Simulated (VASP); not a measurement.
# YB6: the relaxed cell at several levels, part 2 of 3

How close do the usual functionals, with and without dispersion, come to the cell of YB6? The start is a cell from a database of measured crystal structures.

VASP 6.6.1, plane waves and PAW; the level of theory is named at each step.

Still holding for the runs below: This run has no spin polarisation. Its electron count is odd, so without a moment it is a metal by construction. The k-mesh is coarse for a metal.

So far. Step 2 (Relaxation with LDA): It ends with a largest force of 0.001 eV/Å and a pressure of 0.01 GPa. The volume lies -4.7 % from that of the database's start, which holds the thermal and zero-point expansion of its experiment. LDA is known to overbind. The conventional cell has a = 4.047 Å.

The database entry behind the starting cell differs from later determinations by our own check (about 0.3 % long, ideal inner coordinate), so it need not match the best structure at ambient conditions.

## Step 3: Relaxation with PBEsol

This step: PBEsol; plane waves and PAW (Y_sv, B) (VASP 6.6.1).

PBEsol restores the gradient expansion of exchange and is tuned for the cells of solids.

Input file INCAR:

```
SYSTEM = YB6
PREC = Accurate
ENCUT = 520
EDIFF = 1E-06
NELM = 100
ISMEAR = -1
SIGMA = 0.05
LREAL = .FALSE.
ALGO = Normal
GGA = PS
NBANDS = 21
LASPH = .TRUE.
LORBIT = 11
LWAVE = .FALSE.
LCHARG = .FALSE.
KPAR = 8
IBRION = 2
NSW = 60
ISIF = 3
EDIFFG = -0.01
```

Input file POSCAR:

```
YB6
1.0
    4.1130000000      0.0000000000      0.0000000000
    0.0000000000      4.1130000000      0.0000000000
    0.0000000000      0.0000000000      4.1130000000
Y B
1 6
Direct
    0.0000000000      0.0000000000      0.0000000000
    0.2070000000      0.5000000000      0.5000000000
    0.5000000000      0.2070000000      0.5000000000
    0.7930000000      0.5000000000      0.5000000000
    0.5000000000      0.7930000000      0.5000000000
    0.5000000000      0.5000000000      0.2070000000
    0.5000000000      0.5000000000      0.7930000000
```

Input file KPOINTS:

```
Automatic mesh
0
Gamma
5 5 5
0 0 0
```

The projector-augmented-wave data sets are Y_sv and B (PBE family, release 64).

Launch:

```
$ mpirun -np 8 vasp_std
```

What it wrote:

```text
[banner, memory and clock lines left out]
running    8 mpi-ranks, on    1 nodes
 distrk:  each k-point on    1 cores,    8 groups
 distr:  one band on    1 cores,    1 groups

 POSCAR found type information on POSCAR Y B
 POSCAR found :  2 types and       7 ions
 [... a notice as in an earlier step ...]

 [... a notice as in an earlier step ...]

 LDA part: xc-table for (Slater+PW92), standard interpolation
 POSCAR, INCAR and KPOINTS ok, starting setup
 FFT: planning ... GRIDC
 FFT: planning ... GRID_SOFT
 FFT: planning ... GRID
 WAVECAR not read
 entering main loop
       N       E                     dE             d eps       ncg     rms          rms(c)
DAV:   1     0.847968130735E+02    0.84797E+02   -0.14000E+04   420   0.128E+03
DAV:   2    -0.557413352366E+02   -0.14054E+03   -0.13656E+03   566   0.259E+02
DAV:   3    -0.604827570391E+02   -0.47414E+01   -0.46954E+01   680   0.409E+01
DAV:   4    -0.605454666475E+02   -0.62710E-01   -0.62467E-01   571   0.409E+00
DAV:   5    -0.605471312336E+02   -0.16646E-02   -0.16632E-02   562   0.518E-01    0.147E+01
DAV:   6    -0.524070473714E+02    0.81401E+01   -0.13560E+01   549   0.216E+01    0.124E+01
DAV:   7    -0.516261961216E+02    0.78085E+00   -0.77015E+00   609   0.122E+01    0.116E+01
DAV:   8    -0.518209876931E+02   -0.19479E+00   -0.24163E+00   525   0.788E+00    0.173E+00
DAV:   9    -0.515931861618E+02    0.22780E+00   -0.95280E-01   461   0.477E+00    0.286E-01
DAV:  10    -0.515941214727E+02   -0.93531E-03   -0.51485E-02   527   0.125E+00    0.824E-01
DAV:  11    -0.515940230674E+02    0.98405E-04   -0.25544E-03   572   0.267E-01    0.237E-01
DAV:  12    -0.515937850615E+02    0.23801E-03   -0.98754E-04   520   0.157E-01    0.111E-01
DAV:  13    -0.515937746091E+02    0.10452E-04   -0.13193E-04   554   0.666E-02    0.155E-02
DAV:  14    -0.515937743965E+02    0.21251E-06   -0.42538E-06   521   0.129E-02
   1 F= -.51593774E+02 E0= -.51585423E+02  d E =-.515938E+02
 curvature:   0.00 expect dE= 0.000E+00 dE for cont linesearch  0.000E+00
 trial: gam= 0.00000 g(F)=  0.139E+01 g(S)=  0.106E-01 ort = 0.000E+00 (trialstep = 0.100E+01)
 search vector abs. value=  0.140E+01
 bond charge predicted
       N       E                     dE             d eps       ncg     rms          rms(c)
DAV:   1    -0.512411001038E+02    0.35267E+00   -0.10341E+02   430   0.542E+01    0.476E+00
DAV:   2    -0.507718902338E+02    0.46921E+00   -0.31369E+00   529   0.104E+01    0.226E+00
DAV:   3    -0.506330167069E+02    0.13887E+00   -0.54926E-01   445   0.395E+00    0.989E-01
DAV:   4    -0.506377100775E+02   -0.46934E-02   -0.63001E-02   570   0.130E+00    0.700E-01
DAV:   5    -0.506383034198E+02   -0.59334E-03   -0.23677E-03   634   0.231E-01    0.941E-02
DAV:   6    -0.506382363864E+02    0.67033E-04   -0.39909E-04   512   0.119E-01    0.354E-02
DAV:   7    -0.506382416857E+02   -0.52993E-05   -0.24160E-05   515   0.353E-02    0.479E-03
DAV:   8    -0.506382412768E+02    0.40896E-06   -0.15777E-06   363   0.715E-03
   2 F= -.50638241E+02 E0= -.50630700E+02  d E =0.955533E+00
[...]
3 F= -.51811250E+02 E0= -.51801519E+02  d E =-.217475E+00
[...]
4 F= -.51811326E+02 E0= -.51801655E+02  d E =-.217551E+00
[...]
5 F= -.51825961E+02 E0= -.51816522E+02  d E =-.146353E-01
[...]
6 F= -.51827980E+02 E0= -.51818475E+02  d E =-.166548E-01
[...]
7 F= -.51827974E+02 E0= -.51818464E+02  d E =-.166487E-01
[...]
8 F= -.51827706E+02 E0= -.51818365E+02  d E =0.268647E-03
 trial-energy change:    0.000269  1 .order    0.000269   -0.000560    0.001098
 step:   0.2754(harm=  0.2754)  dis= 0.00065  next Energy=   -51.828069 (dE=-0.944E-04)
 bond charge predicted
       N       E                     dE             d eps       ncg     rms          rms(c)
DAV:   1    -0.518281632703E+02   -0.45768E-03   -0.15433E-02   430   0.650E-01    0.573E-02
DAV:   2    -0.518280867160E+02    0.76554E-04   -0.44729E-04   501   0.121E-01    0.264E-02
DAV:   3    -0.518280685578E+02    0.18158E-04   -0.82173E-05   475   0.443E-02    0.561E-03
DAV:   4    -0.518280686389E+02   -0.81098E-07   -0.73176E-06   481   0.142E-02
   9 F= -.51828069E+02 E0= -.51818617E+02  d E =-.943727E-04
 curvature:  -0.14 expect dE=-0.245E-05 dE for cont linesearch -0.113E-07
 trial: gam=-0.00156 g(F)=  0.213E-06 g(S)=  0.173E-04 ort =-0.751E-05 (trialstep = 0.708E+00)
 search vector abs. value=  0.175E-04
 reached required accuracy - stopping structural energy minimisation
```

Run time: 25 s. Hardware: 8 MPI ranks of Intel Xeon 6975P-C (Granite Rapids), shared host; peak memory 1.7 GiB; 3.2 min of CPU time.

Parts of OUTCAR (step 3):

```text
The static configuration has the point symmetry O_h .

 Found     10 irreducible k-points:

   NELECT =      29.0000    total number of electrons

 E-fermi :   6.5063

 k-point     1 :       0.0000    0.0000    0.0000
  band No.  band energies     occupation
    ...
     10      -0.5509      2.00000
     11      -0.5509      2.00000
     12       4.5405      2.00000
     13       4.5405      2.00000
     14       4.5405      2.00000
     15       7.5534      0.00000
     16       7.5534      0.00000
     17       7.6359      0.00000
     18       7.6359      0.00000
     19       7.6359      0.00000
    ...

 k-point     2 :       0.2000    0.0000    0.0000
  band No.  band energies     occupation
    ...
     11       1.0615      2.00000
     12       3.6587      2.00000
     13       3.6587      2.00000
     14       4.7282      2.00000
     15       5.4634      2.00000
     16       7.9115      0.00000
     17       8.4171      0.00000
     18       8.4171      0.00000
     19       9.0829      0.00000
     20       9.5187      0.00000
    ...

  Total       -0.0289312     -0.0289312     -0.0289312      0.0000000     -0.0000000     -0.0000000
  in kB       -0.6833972     -0.6833972     -0.6833972      0.0000000     -0.0000000     -0.0000000
  external PRESSURE =      -0.6833972 kB  Pullay stress =       0.0000000 kB

  energy-cutoff  :      520.00
  volume of cell :       67.83
      direct lattice vectors                 reciprocal lattice vectors
     4.078194866  0.000000000 -0.000000000     0.245206527  0.000000000 -0.000000000
    -0.000000000  4.078194866 -0.000000000    -0.000000000  0.245206527 -0.000000000
     0.000000000  0.000000000  4.078194866     0.000000000  0.000000000  0.245206527

 POSITION                                       TOTAL-FORCE (eV/Angst)
 -----------------------------------------------------------------------------------
      0.00000      0.00000     -0.00000         0.000000     -0.000000      0.000000
      0.81118      2.03910      2.03910        -0.000859     -0.000000      0.000000
      2.03910      0.81118      2.03910         0.000000     -0.000859      0.000000
      3.26702      2.03910      2.03910         0.000859     -0.000000      0.000000
      2.03910      3.26702      2.03910        -0.000000      0.000859      0.000000
      2.03910      2.03910      0.81118        -0.000000     -0.000000     -0.000859
      2.03910      2.03910      3.26702         0.000000     -0.000000      0.000859
 -----------------------------------------------------------------------------------
    total drift:                                0.000000      0.000000      0.000000

  FREE ENERGIE OF THE ION-ELECTRON SYSTEM (eV)
  ---------------------------------------------------
  free  energy   TOTEN  =       -51.8280686389 eV

  energy  without entropy=      -51.8091645949  energy(sigma->0) =      -51.81861662

 total charge
# of ion       s       p       d       f       tot
--------------------------------------------------
    1        2.102   6.181   0.910   0.057   9.251
    2        0.702   1.408   0.000   0.000   2.110
    3        0.702   1.408   0.000   0.000   2.110
    4        0.702   1.408   0.000   0.000   2.110
    5        0.702   1.408   0.000   0.000   2.110
    6        0.702   1.408   0.000   0.000   2.110
    7        0.702   1.408   0.000   0.000   2.110
--------------------------------------------------
tot          6.314  14.631   0.910   0.057  21.912

[... 8 parts as in an earlier step ...]

[... 5 further parts left out ...]
```

The PAW data sets were made with PBE, which is usual practice but a small mismatch for other functionals.

Step by step:

| step | energy less that of the first step (eV) | largest force (eV/Å) | pressure (GPa) | volume (Å³) |
| --- | --- | --- | --- | --- |
| 1 | 0.0000 | 2.1893 | -1.65 | 69.58 |
| 2 | 0.9555 | 5.7085 | -0.40 | 68.55 |
| 3 | -0.2175 | 0.0789 | -3.65 | 69.25 |
| 4 | -0.2176 | 0.0324 | -3.63 | 69.26 |
| 5 | -0.2322 | 0.0551 | 1.26 | 67.31 |
| 6 | -0.2342 | 0.0480 | -0.03 | 67.80 |
| 7 | -0.2342 | 0.0478 | -0.12 | 67.83 |
| 8 | -0.2339 | 0.0949 | 0.02 | 67.82 |
| 9 | -0.2343 | 0.0009 | -0.07 | 67.83 |

| conventional cell, symmetrised | before | after | change |
| --- | --- | --- | --- |
| a (Å) | 4.113 | 4.078 | -0.8 % |
| b (Å) | 4.113 | 4.078 | -0.8 % |
| c (Å) | 4.113 | 4.078 | -0.8 % |
| volume (Å³/atom) | 9.94 | 9.69 | -2.5 % |

The atoms that moved most (Å, as changes of fractional coordinates times the final cell):

| atom | dx | dy | dz | length |
| --- | --- | --- | --- | --- |
| B2 | -0.033 | 0.000 | 0.000 | 0.033 |
| B3 | 0.000 | -0.033 | 0.000 | 0.033 |
| B6 | 0.000 | 0.000 | -0.033 | 0.033 |
| B4 | 0.033 | 0.000 | 0.000 | 0.033 |
| B7 | 0.000 | 0.000 | 0.033 | 0.033 |
| B5 | 0.000 | 0.033 | 0.000 | 0.033 |

Final coordinates:

```xyz
7
Lattice="4.0782 0.0000 0.0000 0.0000 4.0782 0.0000 0.0000 0.0000 4.0782" Properties=species:S:1:pos:R:3 pbc="T T T"
Y     0.0000    0.0000    0.0000
B     0.8112    2.0391    2.0391
B     2.0391    0.8112    2.0391
B     3.2670    2.0391    2.0391
B     2.0391    3.2670    2.0391
B     2.0391    2.0391    0.8112
B     2.0391    2.0391    3.2670
```

Numbers from this step:

| Quantity | Value |
| --- | --- |
| free energy (TOTEN) | -51.8281 eV |
| energy at zero smearing | -51.8186 eV |
| Fermi energy | 6.506 eV |
| pressure | -0.06834 GPa |
| SCF cycles over all ionic steps | 65 |

It ends at 9.690 Å³/atom, -2.5 % from the start, with -0.07 GPa left. The conventional cell has a = 4.078 Å.

## Step 4: Relaxation with r2SCAN

This step: r2SCAN; plane waves and PAW (Y_sv, B) (VASP 6.6.1).

r2SCAN adds the kinetic-energy density, costs more than a GGA and is run with LASPH.

Edit INCAR of step 3 so:

```diff
@@ -9,5 +9,5 @@
 ALGO = Normal
-GGA = PS
+METAGGA = R2SCAN
+LASPH = .TRUE.
 NBANDS = 21
-LASPH = .TRUE.
 LORBIT = 11
```

POSCAR is that of step 3.

KPOINTS is that of step 3.

Launch:

```
$ mpirun -np 8 vasp_std
```

What it wrote:

```text
[banner, memory and clock lines left out]
running    8 mpi-ranks, on    1 nodes
[...]
[... a notice as in an earlier step ...]

 [... a notice as in an earlier step ...]

 LDA part: xc-table for (None), standard interpolation
 POSCAR, INCAR and KPOINTS ok, starting setup
[...]
entering main loop
       N       E                     dE             d eps       ncg     rms          rms(c)
DAV:   1     0.679471419635E+02    0.67947E+02   -0.14387E+04   420   0.132E+03
DAV:   2    -0.758918551618E+02   -0.14384E+03   -0.13972E+03   574   0.267E+02
DAV:   3    -0.807732722566E+02   -0.48814E+01   -0.48297E+01   680   0.418E+01
DAV:   4    -0.808443361538E+02   -0.71064E-01   -0.70599E-01   579   0.436E+00
[...]
DAV:  12    -0.673558487085E+02    0.78549E-04   -0.44549E-04   521   0.121E-01    0.278E-02
DAV:  13    -0.673558511293E+02   -0.24207E-05   -0.49725E-05   515   0.479E-02    0.226E-02
DAV:  14    -0.673558503545E+02    0.77476E-06   -0.63849E-06   526   0.142E-02
   1 F= -.67355850E+02 E0= -.67347502E+02  d E =-.673559E+02
[... from here on, the cycles between the ionic steps are left out ...]
   2 F= -.66385612E+02 E0= -.66378364E+02  d E =0.970238E+00
   3 F= -.67564773E+02 E0= -.67554833E+02  d E =-.208923E+00
   4 F= -.67564927E+02 E0= -.67555072E+02  d E =-.209076E+00
   5 F= -.67573438E+02 E0= -.67563687E+02  d E =-.851188E-02
   6 F= -.67574634E+02 E0= -.67564851E+02  d E =-.970732E-02
   7 F= -.67574481E+02 E0= -.67564844E+02  d E =0.152494E-03
   8 F= -.67574695E+02 E0= -.67564962E+02  d E =-.608532E-04
[...]
reached required accuracy - stopping structural energy minimisation
```

It took 52 s on 8 MPI ranks; peak memory 1.7 GiB; 6.8 min of CPU time.

Parts of OUTCAR (step 4):

```text
  Total        0.0040381      0.0040381      0.0040381     -0.0000000      0.0000000     -0.0000000
  in kB        0.0945150      0.0945150      0.0945150     -0.0000000      0.0000000     -0.0000000
  external PRESSURE =       0.0945150 kB  Pullay stress =       0.0000000 kB

 POSITION                                       TOTAL-FORCE (eV/Angst)
 -----------------------------------------------------------------------------------
      0.00000      0.00000      0.00000         0.000000      0.000000      0.000000
      0.81421      2.04534      2.04534        -0.000119     -0.000000     -0.000000
      2.04534      0.81421      2.04534         0.000000     -0.000119     -0.000000
      3.27647      2.04534      2.04534         0.000119      0.000000      0.000000
      2.04534      3.27647      2.04534        -0.000000      0.000119      0.000000
      2.04534      2.04534      0.81421         0.000000      0.000000     -0.000119
      2.04534      2.04534      3.27647        -0.000000     -0.000000      0.000119
 -----------------------------------------------------------------------------------
    total drift:                               -0.000000     -0.000000     -0.000000

  FREE ENERGIE OF THE ION-ELECTRON SYSTEM (eV)
  ---------------------------------------------------
  free  energy   TOTEN  =       -67.5746947624 eV

  energy  without entropy=      -67.5552301688  energy(sigma->0) =      -67.56496247

[... 2 parts as in an earlier step ...]

[... 2 further parts left out ...]
[key lines of the parts left out:]
E-fermi :   6.7419
```

The steps of the relaxation:

| step | energy less that of the first step (eV) | largest force (eV/Å) | pressure (GPa) | volume (Å³) |
| --- | --- | --- | --- | --- |
| 1 | 0.0000 | 2.1888 | -0.08 | 69.58 |
| 2 | 0.9702 | 5.6050 | -1.28 | 69.53 |
| 3 | -0.2089 | 0.0605 | -2.83 | 69.56 |
| 4 | -0.2091 | 0.0016 | -2.78 | 69.56 |
| 5 | -0.2176 | 0.0522 | 0.95 | 68.08 |
| 6 | -0.2188 | 0.0381 | -0.05 | 68.46 |
| 7 | -0.2186 | 0.0712 | 0.10 | 68.44 |
| 8 | -0.2188 | 0.0001 | 0.01 | 68.45 |

| conventional cell, symmetrised | before | after | change |
| --- | --- | --- | --- |
| a (Å) | 4.113 | 4.091 | -0.5 % |
| b (Å) | 4.113 | 4.091 | -0.5 % |
| c (Å) | 4.113 | 4.091 | -0.5 % |
| volume (Å³/atom) | 9.94 | 9.78 | -1.6 % |

The atoms that moved most (Å, as changes of fractional coordinates times the final cell):

| atom | dx | dy | dz | length |
| --- | --- | --- | --- | --- |
| B2 | -0.033 | 0.000 | 0.000 | 0.033 |
| B3 | 0.000 | -0.033 | 0.000 | 0.033 |
| B4 | 0.033 | 0.000 | 0.000 | 0.033 |
| B5 | 0.000 | 0.033 | 0.000 | 0.033 |
| B7 | 0.000 | 0.000 | 0.033 | 0.033 |
| B6 | 0.000 | 0.000 | -0.033 | 0.033 |

The relaxed structure:

```cif
data_structure
_symmetry_space_group_name_H-M 'P 1'
_symmetry_Int_Tables_number 1
_cell_length_a 4.0907
_cell_length_b 4.0907
_cell_length_c 4.0907
_cell_angle_alpha 90.000
_cell_angle_beta 90.000
_cell_angle_gamma 90.000
_cell_volume 68.45
loop_
_atom_site_label
_atom_site_type_symbol
_atom_site_fract_x
_atom_site_fract_y
_atom_site_fract_z
_atom_site_occupancy
Y1 Y 0.00000 0.00000 0.00000 1
B2 B 0.19904 0.50000 0.50000 1
B3 B 0.50000 0.19904 0.50000 1
B4 B 0.80096 0.50000 0.50000 1
B5 B 0.50000 0.80096 0.50000 1
B6 B 0.50000 0.50000 0.19904 1
B7 B 0.50000 0.50000 0.80096 1
```

It ends at 9.779 Å³/atom, -1.6 % from the start, with 0.01 GPa left. The conventional cell has a = 4.091 Å.

(Part 2 of 3 ends here.)

[Lines on the potential files, build, host, timing and source positions are cut from VASP's logs without a mark.]

[Logs are printed without paths, hosts, clocks, repeated set-up lines and the standing remarks that a program may print on its own settings, such as how far it seeks lower states.]

[Hosts, paths, dates, database ids (printed as entryN), source tags and the programs' standing remarks are cut or masked in the printed files.]

[A measured line is paired with the nearest computed mode of its activity, which favours agreement.]

[In band tables of VASP the shares of atoms and orbitals are scaled to a sum of 1 inside the atoms' spheres.]
